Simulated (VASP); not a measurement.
# VGe3 with PBE + rVV10 + U: from relaxation to properties

Aim: relax VGe3, then compute properties on the relaxed cell. The steps: relaxing cell and atoms (PBE + rVV10 + U), second relaxation, single point with fields (PBE + rVV10 + U), bands along the symmetry lines (PBE + rVV10 + U) and total and projected DOS (PBE + rVV10 + U). The start is a cell from a database of measured crystal structures.

Method: PBE with rVV10, DFT+U (V d 4 eV), spin-polarised from a ferromagnetic start; plane waves and PAW (Ge_d, V_sv), in VASP 6.6.1.

The database entry behind the starting cell is an old determination (1944), so it need not match the best structure at ambient conditions.

**1. The starting structure**

Before any relaxation, the start is as follows. The structure is cubic, space group Pm-3n (No. 223). The conventional cell has a = 4.768 Å, b = 4.768 Å, c = 4.768 Å, α = 90.00°, β = 90.00°, γ = 90.00°. Nearest to Ge lie 2 Ge at 2.38 Å and 4 V at 2.67 Å. Nearest to V lie 12 Ge at 2.67 Å. Farther neighbours are not listed.

**2. Relaxing cell and atoms (PBE + rVV10 + U)**

Properties are meant for the cell that this level of theory prefers, so cell and atoms are relaxed first (ISIF = 3) until forces and stress are small; EDIFFG sets the threshold. PBE, the usual starting point, adds the gradient of the density. LUSE_VDW switches on a nonlocal correlation term for dispersion. A Hubbard U penalises fractional filling of the localised shell, which semilocal functionals favour.

INCAR reads:

```
SYSTEM = VGe3
PREC = Accurate
ENCUT = 410
EDIFF = 1E-06
NELM = 100
ISMEAR = -1
SIGMA = 0.05
LREAL = .FALSE.
ALGO = Normal
GGA = PE
LUSE_VDW = .TRUE.
IVDW_NL = 2
BPARAM = 10
CPARAM = 0.0093
LASPH = .TRUE.
NBANDS = 72
ISPIN = 2
MAGMOM = 0 0 0 0 0 0 2 2
LDAU = .TRUE.
LDAUTYPE = 2
LDAUL = -1 2
LDAUU = 0 4
LDAUJ = 0 0
LDAUPRINT = 1
LMAXMIX = 4
LORBIT = 11
LWAVE = .FALSE.
LCHARG = .FALSE.
KPAR = 4
IBRION = 2
NSW = 60
ISIF = 3
EDIFFG = -0.01
```

POSCAR reads:

```
VGe3
1.0
    4.7680000000      0.0000000000      0.0000000000
    0.0000000000      4.7680000000      0.0000000000
    0.0000000000      0.0000000000      4.7680000000
Ge V
6 2
Direct
    0.0000000000      0.5000000000      0.2500000000
    0.0000000000      0.5000000000      0.7500000000
    0.5000000000      0.2500000000      0.0000000000
    0.7500000000      0.0000000000      0.5000000000
    0.5000000000      0.7500000000      0.0000000000
    0.2500000000      0.0000000000      0.5000000000
    0.5000000000      0.5000000000      0.5000000000
    0.0000000000      0.0000000000      0.0000000000
```

KPOINTS reads:

```
Automatic mesh
0
Gamma
4 4 4
0 0 0
```

The projector-augmented-wave data sets are Ge_d and V_sv (PBE family, release 64).

On the command line:

```console
> mpirun -np 4 vasp_std
```

What it wrote:

```text
[banner, memory and clock lines left out]
running    4 mpi-ranks, on    1 nodes
 distrk:  each k-point on    1 cores,    4 groups
 distr:  one band on    1 cores,    1 groups

 POSCAR found type information on POSCAR GeV
 POSCAR found :  2 types and       8 ions
|                                                                             |
|               ----> ADVICE to this user running VASP <----                  |
|                                                                             |
|     You have switched on vdW-DFT.                                           |
|     This routine was written and supplied by Jiri Klimes. We recommend      |
|     that you carefully read and cite the following publications:            |
|       J. Klimes, D.R. Bowler, A. Michelides                                 |
|          J. Phys.: Cond Matt. 22 022201 (2010)                              |
|       J. Klimes, D.R. Bowler, A. Michelides                                 |
|          Phys. Rev. B. 83, 195131 (2011)                                    |
|     and references therein.                                                 |
|                                                                             |

 LDA part: xc-table for (Slater+PW92), standard interpolation
 POSCAR, INCAR and KPOINTS ok, starting setup
 FFT: planning ... GRIDC
 FFT: planning ... GRID_SOFT
 FFT: planning ... GRID
 WAVECAR not read
 entering main loop
       N       E                     dE             d eps       ncg     rms          rms(c)
Total rVV10 correction in eV:      3.4499697   111.8691390
Total rVV10 correction in eV:      3.4499697   111.8691390
Total rVV10 correction in eV:      3.4499697   111.8691390
Total rVV10 correction in eV:      3.4499697   111.8691390
DAV:   1     0.136795661303E+04    0.13680E+04   -0.39291E+04  3728   0.386E+03
DAV:   2     0.229593810516E+03   -0.11384E+04   -0.10802E+04  2912   0.101E+03
DAV:   3    -0.136836574517E+02   -0.24328E+03   -0.23335E+03  2936   0.261E+02
DAV:   4    -0.340868439154E+02   -0.20403E+02   -0.19887E+02  3360   0.812E+01
DAV:   5    -0.346708006245E+02   -0.58396E+00   -0.58227E+00  3256   0.167E+01    0.301E+01
Total rVV10 correction in eV:      3.3534208   111.8691562
Total rVV10 correction in eV:      3.3534208   111.8691562
Total rVV10 correction in eV:      3.3534208   111.8691562
Total rVV10 correction in eV:      3.3534208   111.8691562
DAV:   6    -0.377985180184E+02   -0.31277E+01   -0.34964E+01  3112   0.302E+01    0.272E+01
Total rVV10 correction in eV:      3.3899438   111.8691575
Total rVV10 correction in eV:      3.3899438   111.8691575
Total rVV10 correction in eV:      3.3899438   111.8691575
Total rVV10 correction in eV:      3.3899438   111.8691575
DAV:   7    -0.307885308941E+02    0.70100E+01   -0.27998E+01  3056   0.312E+01    0.109E+01
Total rVV10 correction in eV:      3.3657680   111.8691565
Total rVV10 correction in eV:      3.3657680   111.8691565
Total rVV10 correction in eV:      3.3657680   111.8691565
Total rVV10 correction in eV:      3.3657680   111.8691565
DAV:   8    -0.307530932410E+02    0.35438E-01   -0.20923E+00  3120   0.544E+00    0.513E+00
Total rVV10 correction in eV:      3.3530274   111.8691564
Total rVV10 correction in eV:      3.3530274   111.8691564
Total rVV10 correction in eV:      3.3530274   111.8691564
Total rVV10 correction in eV:      3.3530274   111.8691564
DAV:   9    -0.309659712689E+02   -0.21288E+00   -0.38378E-01  3336   0.231E+00    0.303E+00
Total rVV10 correction in eV:      3.3502340   111.8691563
Total rVV10 correction in eV:      3.3502340   111.8691563
Total rVV10 correction in eV:      3.3502340   111.8691563
Total rVV10 correction in eV:      3.3502340   111.8691563
DAV:  10    -0.309909521839E+02   -0.24981E-01   -0.99925E-02  3168   0.115E+00    0.129E+00
Total rVV10 correction in eV:      3.3499158   111.8691563
Total rVV10 correction in eV:      3.3499158   111.8691563
Total rVV10 correction in eV:      3.3499158   111.8691563
Total rVV10 correction in eV:      3.3499158   111.8691563
DAV:  11    -0.310023208367E+02   -0.11369E-01   -0.19866E-02  3304   0.717E-01    0.565E-01
Total rVV10 correction in eV:      3.3510650   111.8691562
Total rVV10 correction in eV:      3.3510650   111.8691562
Total rVV10 correction in eV:      3.3510650   111.8691562
Total rVV10 correction in eV:      3.3510650   111.8691562
DAV:  12    -0.310077639014E+02   -0.54431E-02   -0.65806E-03  3192   0.403E-01    0.234E-01
Total rVV10 correction in eV:      3.3519129   111.8691562
Total rVV10 correction in eV:      3.3519129   111.8691562
Total rVV10 correction in eV:      3.3519129   111.8691562
Total rVV10 correction in eV:      3.3519129   111.8691562
DAV:  13    -0.310097357429E+02   -0.19718E-02   -0.14913E-03  3368   0.205E-01    0.236E-01
Total rVV10 correction in eV:      3.3521262   111.8691562
Total rVV10 correction in eV:      3.3521262   111.8691562
Total rVV10 correction in eV:      3.3521262   111.8691562
Total rVV10 correction in eV:      3.3521262   111.8691562
DAV:  14    -0.310102585725E+02   -0.52283E-03   -0.48811E-04  3112   0.122E-01    0.897E-02
Total rVV10 correction in eV:      3.3521186   111.8691562
Total rVV10 correction in eV:      3.3521186   111.8691562
Total rVV10 correction in eV:      3.3521186   111.8691562
Total rVV10 correction in eV:      3.3521186   111.8691562
DAV:  15    -0.310103049516E+02   -0.46379E-04   -0.24118E-04  3160   0.682E-02    0.403E-02
Total rVV10 correction in eV:      3.3520746   111.8691562
Total rVV10 correction in eV:      3.3520746   111.8691562
Total rVV10 correction in eV:      3.3520746   111.8691562
Total rVV10 correction in eV:      3.3520746   111.8691562
DAV:  16    -0.310103146596E+02   -0.97080E-05   -0.33810E-05  3352   0.372E-02    0.193E-02
Total rVV10 correction in eV:      3.3520527   111.8691562
Total rVV10 correction in eV:      3.3520527   111.8691562
Total rVV10 correction in eV:      3.3520527   111.8691562
Total rVV10 correction in eV:      3.3520527   111.8691562
DAV:  17    -0.310103236764E+02   -0.90168E-05   -0.98893E-06  2632   0.155E-02    0.136E-02
Total rVV10 correction in eV:      3.3520426   111.8691562
Total rVV10 correction in eV:      3.3520426   111.8691562
Total rVV10 correction in eV:      3.3520426   111.8691562
Total rVV10 correction in eV:      3.3520426   111.8691562
DAV:  18    -0.310103198928E+02    0.37837E-05   -0.28638E-06  2280   0.943E-03    0.245E-03
Total rVV10 correction in eV:      3.3520368   111.8691562
Total rVV10 correction in eV:      3.3520368   111.8691562
Total rVV10 correction in eV:      3.3520368   111.8691562
Total rVV10 correction in eV:      3.3520368   111.8691562
[...]
Total rVV10 correction in eV:      3.8356798   111.8690762
DAV:  55    -0.333096238510E+02   -0.13928E-02   -0.11182E-03  3136   0.961E-02    0.618E-01
Total rVV10 correction in eV:      3.8357360   111.8690762
Total rVV10 correction in eV:      3.8357360   111.8690762
Total rVV10 correction in eV:      3.8357360   111.8690762
Total rVV10 correction in eV:      3.8357360   111.8690762
DAV:  56    -0.333099668310E+02   -0.34298E-03   -0.32706E-04  2736   0.548E-02    0.556E-01
Total rVV10 correction in eV:      3.8360125   111.8690762
Total rVV10 correction in eV:      3.8360125   111.8690762
Total rVV10 correction in eV:      3.8360125   111.8690762
Total rVV10 correction in eV:      3.8360125   111.8690762
DAV:  57    -0.333111337406E+02   -0.11669E-02   -0.48995E-04  3048   0.852E-02    0.405E-01
Total rVV10 correction in eV:      3.8362155   111.8690762
Total rVV10 correction in eV:      3.8362155   111.8690762
Total rVV10 correction in eV:      3.8362155   111.8690762
Total rVV10 correction in eV:      3.8362155   111.8690762
DAV:  58    -0.333114944801E+02   -0.36074E-03   -0.26962E-04  2984   0.550E-02    0.247E-01
Total rVV10 correction in eV:      3.8363360   111.8690762
Total rVV10 correction in eV:      3.8363360   111.8690762
Total rVV10 correction in eV:      3.8363360   111.8690762
Total rVV10 correction in eV:      3.8363360   111.8690762
DAV:  59    -0.333115761305E+02   -0.81650E-04   -0.45979E-05  2664   0.245E-02    0.154E-01
Total rVV10 correction in eV:      3.8364542   111.8690762
Total rVV10 correction in eV:      3.8364542   111.8690762
Total rVV10 correction in eV:      3.8364542   111.8690762
Total rVV10 correction in eV:      3.8364542   111.8690762
DAV:  60    -0.333115739887E+02    0.21418E-05   -0.45854E-05  2624   0.277E-02    0.772E-02
Total rVV10 correction in eV:      3.8364417   111.8690762
Total rVV10 correction in eV:      3.8364417   111.8690762
Total rVV10 correction in eV:      3.8364417   111.8690762
Total rVV10 correction in eV:      3.8364417   111.8690762
DAV:  61    -0.333115978961E+02   -0.23907E-04   -0.12526E-05  2480   0.176E-02    0.514E-02
Total rVV10 correction in eV:      3.8364462   111.8690762
Total rVV10 correction in eV:      3.8364462   111.8690762
Total rVV10 correction in eV:      3.8364462   111.8690762
Total rVV10 correction in eV:      3.8364462   111.8690762
DAV:  62    -0.333116293765E+02   -0.31480E-04   -0.16636E-05  2528   0.121E-02    0.277E-02
Total rVV10 correction in eV:      3.8364327   111.8690762
Total rVV10 correction in eV:      3.8364327   111.8690762
Total rVV10 correction in eV:      3.8364327   111.8690762
Total rVV10 correction in eV:      3.8364327   111.8690762
DAV:  63    -0.333116293519E+02    0.24527E-07   -0.24650E-06  2184   0.555E-03
Total rVV10 correction in eV:      3.8364824   111.8690762
Total rVV10 correction in eV:      3.8364824   111.8690762
Total rVV10 correction in eV:      3.8364824   111.8690762
Total rVV10 correction in eV:      3.8364824   111.8690762
Total rVV10 correction in eV:      3.8364327   111.8690762
Total rVV10 correction in eV:      3.8364327   111.8690762
Total rVV10 correction in eV:      3.8364327   111.8690762
Total rVV10 correction in eV:      3.8364327   111.8690762
   2 F= -.33311629E+02 E0= -.33292166E+02  d E =-.230131E+01  mag=     6.2063
[... from here on, the cycles between the ionic steps are left out ...]
   3 F= -.33662681E+02 E0= -.33650199E+02  d E =-.265236E+01  mag=     5.4692
   4 F= -.33665025E+02 E0= -.33652881E+02  d E =-.265471E+01  mag=     5.5150
   5 F= -.33664844E+02 E0= -.33652566E+02  d E =-.265452E+01  mag=     5.4934
   6 F= -.33664854E+02 E0= -.33652580E+02  d E =-.103653E-04  mag=     5.4936
   7 F= -.33664882E+02 E0= -.33652611E+02  d E =-.379619E-04  mag=     5.4942
   8 F= -.33664882E+02 E0= -.33652611E+02  d E =0.114018E-06  mag=     5.4943
   9 F= -.33664883E+02 E0= -.33652612E+02  d E =-.763059E-06  mag=     5.4943
  10 F= -.33664885E+02 E0= -.33652615E+02  d E =-.270213E-05  mag=     5.4944
  11 F= -.33664889E+02 E0= -.33652620E+02  d E =-.672496E-05  mag=     5.4945
  12 F= -.33664897E+02 E0= -.33652629E+02  d E =-.152366E-04  mag=     5.4945
  13 F= -.33664913E+02 E0= -.33652648E+02  d E =-.314819E-04  mag=     5.4948
  14 F= -.33664941E+02 E0= -.33652680E+02  d E =-.591546E-04  mag=     5.4956
  15 F= -.33664994E+02 E0= -.33652743E+02  d E =-.112374E-03  mag=     5.4970
  16 F= -.33665078E+02 E0= -.33652846E+02  d E =-.196331E-03  mag=     5.4998
 curvature:  -0.20 expect dE=-0.610E-04 dE for cont linesearch -0.610E-04
 ZBRENT: increasing intervall
 opt :   1.2182  next Energy=   -33.665269 (dE=-0.387E-03)
 bond charge predicted
       N       E                     dE             d eps       ncg     rms          rms(c)
Total rVV10 correction in eV:      3.6996716   111.8692081
Total rVV10 correction in eV:      3.6996716   111.8692081
Total rVV10 correction in eV:      3.6996716   111.8692081
Total rVV10 correction in eV:      3.6996716   111.8692081
DAV:   1    -0.336679450311E+02   -0.28669E-02   -0.38621E-02  3440   0.177E+00    0.420E-01
Total rVV10 correction in eV:      3.7014281   111.8692072
Total rVV10 correction in eV:      3.7014281   111.8692072
Total rVV10 correction in eV:      3.7014281   111.8692072
Total rVV10 correction in eV:      3.7014281   111.8692072
DAV:   2    -0.336658647272E+02    0.20803E-02   -0.86431E-03  3168   0.654E-01    0.321E-01
Total rVV10 correction in eV:      3.7012310   111.8692072
Total rVV10 correction in eV:      3.7012310   111.8692072
Total rVV10 correction in eV:      3.7012310   111.8692072
Total rVV10 correction in eV:      3.7012310   111.8692072
DAV:   3    -0.336653977097E+02    0.46702E-03   -0.11175E-03  3136   0.240E-01    0.898E-02
Total rVV10 correction in eV:      3.7014245   111.8692072
Total rVV10 correction in eV:      3.7014245   111.8692072
Total rVV10 correction in eV:      3.7014245   111.8692072
Total rVV10 correction in eV:      3.7014245   111.8692072
DAV:   4    -0.336652255291E+02    0.17218E-03   -0.55205E-04  3648   0.140E-01    0.705E-02
Total rVV10 correction in eV:      3.7015677   111.8692072
Total rVV10 correction in eV:      3.7015677   111.8692072
Total rVV10 correction in eV:      3.7015677   111.8692072
Total rVV10 correction in eV:      3.7015677   111.8692072
DAV:   5    -0.336651707505E+02    0.54779E-04   -0.14342E-04  3048   0.589E-02    0.190E-02
Total rVV10 correction in eV:      3.7015313   111.8692072
Total rVV10 correction in eV:      3.7015313   111.8692072
Total rVV10 correction in eV:      3.7015313   111.8692072
Total rVV10 correction in eV:      3.7015313   111.8692072
DAV:   6    -0.336651634222E+02    0.73283E-05   -0.15173E-05  3656   0.287E-02    0.106E-02
Total rVV10 correction in eV:      3.7014997   111.8692072
Total rVV10 correction in eV:      3.7014997   111.8692072
Total rVV10 correction in eV:      3.7014997   111.8692072
Total rVV10 correction in eV:      3.7014997   111.8692072
DAV:   7    -0.336651609078E+02    0.25144E-05   -0.31885E-06  2192   0.153E-02    0.296E-03
Total rVV10 correction in eV:      3.7015077   111.8692072
Total rVV10 correction in eV:      3.7015077   111.8692072
Total rVV10 correction in eV:      3.7015077   111.8692072
Total rVV10 correction in eV:      3.7015077   111.8692072
DAV:   8    -0.336651609859E+02   -0.78104E-07   -0.52280E-07  1440   0.669E-03
Total rVV10 correction in eV:      3.7015132   111.8692072
Total rVV10 correction in eV:      3.7015132   111.8692072
Total rVV10 correction in eV:      3.7015132   111.8692072
Total rVV10 correction in eV:      3.7015132   111.8692072
Total rVV10 correction in eV:      3.7015106   111.8692072
Total rVV10 correction in eV:      3.7015106   111.8692072
Total rVV10 correction in eV:      3.7015106   111.8692072
Total rVV10 correction in eV:      3.7015106   111.8692072
  17 F= -.33665161E+02 E0= -.33652963E+02  d E =-.279081E-03  mag=     5.5053
 curvature:  -0.63 expect dE=-0.484E-04 dE for cont linesearch -0.484E-04
 trial: gam=-0.24847 g(F)=  0.239E-47 g(S)=  0.772E-04 ort = 0.142E-03 (trialstep = 0.244E+00)
 search vector abs. value=  0.226E-04
 reached required accuracy - stopping structural energy minimisation
```

Elapsed: 44 min, on 4 MPI ranks of AMD EPYC 7R43, shared host; peak memory 1.6 GiB; 2.9 h of CPU time.

Lines that name or quote the potential files are left out of all logs, and their timing lines are given in words.

(Continued in part 2 of 7.)

[Lines on the potential files, build, host, timing and source positions are cut from VASP's logs without a mark.]

[Logs are printed without paths, hosts, clocks, repeated set-up lines and the standing remarks that a program may print on its own settings, such as how far it seeks lower states.]

[Hosts, paths, dates, database ids (printed as entryN), source tags and the programs' standing remarks are cut or masked in the printed files.]

[A measured line is paired with the nearest computed mode of its activity, which favours agreement.]

[In band tables of VASP the shares of atoms and orbitals are scaled to a sum of 1 inside the atoms' spheres.]
